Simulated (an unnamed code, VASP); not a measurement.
# Cross-check of BAs between VASP and the unnamed code, part 2 of 3

One calculation is typed for both programs; each brings its own data sets. How far apart do they land? The cell is taken from a series of runs on this material, whose earlier steps may have relaxed, scaled, displaced or heated it; both programs get it as it stands.

VASP 6.6.1 and the unnamed code.

So far: The structure; VASP: zone-centre phonons, LDA.

### 2. VASP: zone-centre phonons, LDA (continued)

Level of this step: LDA; plane waves and PAW (B, As) (VASP).

Parts of OUTCAR (step 2):

```text
ion  position               nearest neighbor table
   1  0.333  0.667  0.375-   4 2.05   4 2.05   4 2.05   3 2.07
   2  0.667  0.333  0.875-   3 2.05   3 2.05   3 2.05   4 2.07
   3  0.333  0.667  0.000-   2 2.05   2 2.05   2 2.05   1 2.07
   4  0.667  0.333  0.500-   1 2.05   1 2.05   1 2.05   2 2.07

  LATTYP: Found a hexagonal cell.
 ALAT       =     3.3406242372
 C/A-ratio  =     1.6558139926

 Subroutine GETGRP returns: Found 12 space group operations
 (whereof  6 operations were pure point group operations)

The static configuration has the point symmetry C_3v.
 The point group associated with its full space group is C_6v.

 Found     36 irreducible k-points:

   k-points           NKPTS =     36   k-points in BZ     NKDIM =     36   number of bands    NBANDS=     14

   dimension x,y,z NGX =    24 NGY =   24 NGZ =   40
   dimension x,y,z NGXF=    48 NGYF=   48 NGZF=   80

   ENCUT  =  500.0 eV  36.75 Ry    6.06 a.u.   6.09  6.09 10.09*2*pi/ulx,y,z

   NELECT =      16.0000    total number of electrons

 k-points in reciprocal lattice and weights: Automatic mesh
   0.00000000  0.00000000  0.00000000       0.003
   0.11111111  0.00000000  0.00000000       0.019
   0.22222222  0.00000000  0.00000000       0.019
   0.33333333  0.00000000  0.00000000       0.019
   0.44444444  0.00000000  0.00000000       0.019
   0.11111111  0.11111111  0.00000000       0.019
   0.22222222  0.11111111  0.00000000       0.037
   0.33333333  0.11111111  0.00000000       0.037
   0.44444444  0.11111111  0.00000000       0.019
[...]
0.33333333  0.22222222  0.50000000       0.037
   0.33333333  0.33333333  0.50000000       0.006

 average (electrostatic) potential at core
       1 -31.7091       2 -31.7091       3 -51.8018       4 -51.8018

  Total       -0.1859485     -0.1859485     -0.1903039     -0.0000000      0.0000000      0.0000000
  in kB       -5.5728600     -5.5728600     -5.7033922     -0.0000000      0.0000000      0.0000000
  external PRESSURE =      -5.6163707 kB  Pullay stress =       0.0000000 kB

  energy-cutoff  :      500.00
  volume of cell :       53.46
[...]
3.340624237  0.000000000  0.000000000     0.299345251  0.172827061  0.000000000
    -1.670312119  2.893065454  0.000000000    -0.000000000  0.345654122  0.000000000
     0.000000000  0.000000000  5.531452356     0.000000000  0.000000000  0.180784347

 POSITION                                       TOTAL-FORCE (eV/Angst)
 -----------------------------------------------------------------------------------
     -0.00000      1.92871      2.07199         0.000000     -0.000000     -0.004227
      1.67031      0.96436      4.83771        -0.000000      0.000000     -0.004227
     -0.00000      1.92871      0.00230        -0.000000     -0.000000      0.004227
      1.67031      0.96436      2.76803         0.000000      0.000000      0.004227
 -----------------------------------------------------------------------------------
    total drift:                                0.000000      0.000000      0.000094

 MACROSCOPIC STATIC DIELECTRIC TENSOR (including local field effects in DFT)
 ------------------------------------------------------
           9.504684     0.000000     0.000000
           0.000000     9.504684     0.000000
          -0.000000    -0.000000     9.815904
 ------------------------------------------------------

 PIEZOELECTRIC TENSOR (including local field effects)  for field in x, y, z        (C/m^2)
          XX          YY          ZZ          XY          YZ          ZX
  --------------------------------------------------------------------------------
  x    -0.00000     0.00000     0.00000     0.00000     0.00000     0.05774
  y     0.00000     0.00000    -0.00000     0.00000     0.05774     0.00000
  z     0.00403     0.00403     0.03345     0.00000     0.00000     0.00000

 BORN EFFECTIVE CHARGES (including local field effects) (in |e|, cummulative output)
 ---------------------------------------------------------------------------------
 ion    1
    1    -0.56460    -0.00000     0.00000
    2    -0.00000    -0.56460    -0.00000
    3    -0.00000     0.00000    -0.58025
 ion    2
    1    -0.56460    -0.00000     0.00000
    2    -0.00000    -0.56460     0.00000
    3     0.00000    -0.00000    -0.58025
 ion    3
    1     0.56460     0.00000     0.00000
    2     0.00000     0.56460     0.00000
    3    -0.00000     0.00000     0.58025
 ion    4
    1     0.56460     0.00000     0.00000
    2     0.00000     0.56460     0.00000
    3     0.00000    -0.00000     0.58025

 Eigenvectors and eigenvalues of the dynamical matrix
 ----------------------------------------------------

   1 f  =   21.288981 THz   133.762612 2PiTHz  710.123966 cm-1    88.044111 meV
             X         Y         Z           dx          dy          dz
     -0.000000  1.928710  2.071989     0.000000    0.000000    0.707104
      1.670312  0.964355  4.837715     0.000000    0.000000   -0.707104
     -0.000000  1.928710  0.002301    -0.000000   -0.000000    0.002054
      1.670312  0.964355  2.768027    -0.000000   -0.000000   -0.002054

   2 f  =   20.922270 THz   131.458498 2PiTHz  697.891797 cm-1    86.527516 meV
             X         Y         Z           dx          dy          dz
     -0.000000  1.928710  2.071989     0.614145    0.244487   -0.000000
      1.670312  0.964355  4.837715     0.614145    0.244487    0.000000
     -0.000000  1.928710  0.002301    -0.233295   -0.092873    0.000000
      1.670312  0.964355  2.768027    -0.233295   -0.092873    0.000000

   3 f  =   20.922270 THz   131.458498 2PiTHz  697.891797 cm-1    86.527516 meV
             X         Y         Z           dx          dy          dz
     -0.000000  1.928710  2.071989     0.244487   -0.614145    0.000000
      1.670312  0.964355  4.837715     0.244487   -0.614145    0.000000
     -0.000000  1.928710  0.002301    -0.092873    0.233295   -0.000000
      1.670312  0.964355  2.768027    -0.092873    0.233295   -0.000000

   4 f  =   20.684808 THz   129.966481 2PiTHz  689.970922 cm-1    85.545453 meV
             X         Y         Z           dx          dy          dz
     -0.000000  1.928710  2.071989    -0.000000    0.000000    0.661020
      1.670312  0.964355  4.837715    -0.000000    0.000000    0.661020
     -0.000000  1.928710  0.002301     0.000000   -0.000000   -0.251103
      1.670312  0.964355  2.768027     0.000000   -0.000000   -0.251103

   5 f  =   20.096851 THz   126.272239 2PiTHz  670.358794 cm-1    83.113860 meV
             X         Y         Z           dx          dy          dz
     -0.000000  1.928710  2.071989     0.621299    0.247336   -0.000000
      1.670312  0.964355  4.837715    -0.621299   -0.247336    0.000000
     -0.000000  1.928710  0.002301     0.213512    0.084998   -0.000000
      1.670312  0.964355  2.768027    -0.213512   -0.084998   -0.000000

   6 f  =   20.096851 THz   126.272239 2PiTHz  670.358794 cm-1    83.113860 meV
             X         Y         Z           dx          dy          dz
     -0.000000  1.928710  2.071989     0.247336   -0.621299   -0.000000
      1.670312  0.964355  4.837715    -0.247336    0.621299   -0.000000
     -0.000000  1.928710  0.002301     0.084998   -0.213512    0.000000
      1.670312  0.964355  2.768027    -0.084998    0.213512    0.000000

   7 f  =    9.439848 THz    59.312317 2PiTHz  314.879452 cm-1    39.040059 meV
             X         Y         Z           dx          dy          dz
     -0.000000  1.928710  2.071989    -0.000000    0.000000    0.002054
      1.670312  0.964355  4.837715     0.000000   -0.000000   -0.002054
     -0.000000  1.928710  0.002301     0.000000    0.000000   -0.707104
      1.670312  0.964355  2.768027    -0.000000   -0.000000    0.707104

   8 f  =    3.982958 THz    25.025664 2PiTHz  132.857181 cm-1    16.472184 meV
             X         Y         Z           dx          dy          dz
     -0.000000  1.928710  2.071989    -0.213505   -0.085017   -0.000000
      1.670312  0.964355  4.837715     0.213505    0.085017   -0.000000
     -0.000000  1.928710  0.002301     0.621277    0.247392   -0.000000
      1.670312  0.964355  2.768027    -0.621277   -0.247392   -0.000000

   9 f  =    3.982958 THz    25.025664 2PiTHz  132.857181 cm-1    16.472184 meV
             X         Y         Z           dx          dy          dz
     -0.000000  1.928710  2.071989    -0.085017    0.213505    0.000000
      1.670312  0.964355  4.837715     0.085017   -0.213505    0.000000
     -0.000000  1.928710  0.002301     0.247392   -0.621277    0.000000
      1.670312  0.964355  2.768027    -0.247392    0.621277    0.000000

  10 f/i=    0.000088 THz     0.000551 2PiTHz    0.002928 cm-1     0.000363 meV
             X         Y         Z           dx          dy          dz
     -0.000000  1.928710  2.071989    -0.087397   -0.235401   -0.000000
      1.670312  0.964355  4.837715    -0.087397   -0.235401   -0.000000
     -0.000000  1.928710  0.002301    -0.230071   -0.619690   -0.000001
      1.670312  0.964355  2.768027    -0.230071   -0.619690   -0.000001

  11 f/i=    0.000088 THz     0.000551 2PiTHz    0.002928 cm-1     0.000363 meV
             X         Y         Z           dx          dy          dz
     -0.000000  1.928710  2.071989    -0.235401    0.087397   -0.000000
      1.670312  0.964355  4.837715    -0.235401    0.087397   -0.000000
     -0.000000  1.928710  0.002301    -0.619690    0.230071   -0.000000
      1.670312  0.964355  2.768027    -0.619690    0.230071   -0.000000

  12 f/i=    0.000153 THz     0.000962 2PiTHz    0.005105 cm-1     0.000633 meV
             X         Y         Z           dx          dy          dz
     -0.000000  1.928710  2.071989     0.000000    0.000000   -0.251103
      1.670312  0.964355  4.837715     0.000000    0.000000   -0.251103
     -0.000000  1.928710  0.002301     0.000000    0.000000   -0.661020
      1.670312  0.964355  2.768027     0.000000    0.000000   -0.661020

 MACROSCOPIC STATIC DIELECTRIC TENSOR IONIC CONTRIBUTION
 ------------------------------------------------------
           0.127530     0.000000    -0.000000
           0.000000     0.127530    -0.000000
          -0.000000    -0.000000     0.137805
 ------------------------------------------------------

 ELASTIC MODULI CONTR FROM IONIC RELAXATION (kBar)
 Direction    XX          YY          ZZ          XY          YZ          ZX
 --------------------------------------------------------------------------------
 XX        -239.3101     87.9627    124.0240     -0.0000      0.0000     -0.0000
 YY          87.9627   -239.3101    124.0240     -0.0000      0.0000      0.0000
 ZZ         124.0240    124.0240   -203.2670      0.0000     -0.0000     -0.0000
 XY          -0.0000     -0.0000      0.0000   -163.6364     -0.0000      0.0000
 YZ           0.0000     -0.0000     -0.0000     -0.0000   -105.3567     -0.0000
 ZX          -0.0000      0.0000     -0.0000     -0.0000     -0.0000   -113.2989
 --------------------------------------------------------------------------------

 PIEZOELECTRIC TENSOR IONIC CONTR  for field in x, y, z        (C/m^2)
          XX          YY          ZZ          XY          YZ          ZX
  --------------------------------------------------------------------------------
  x    -0.00000     0.00000    -0.00000     0.00000    -0.00000    -0.11311
  y    -0.00000     0.00000    -0.00000    -0.00000    -0.10907    -0.00000
  z    -0.09609    -0.09609     0.15748    -0.00000     0.00000     0.00000
```

(Continued in part 3 of 3.)

[Lines on the potential files, build, host, timing and source positions are cut from VASP's logs without a mark.]

[Logs are printed without paths, hosts, clocks, repeated set-up lines and the standing remarks that a program may print on its own settings, such as how far it seeks lower states.]

[Hosts, paths, dates, database ids (printed as entryN), source tags and the programs' standing remarks are cut or masked in the printed files.]

[VASP runs that did not converge can be left out without a line of their own.]
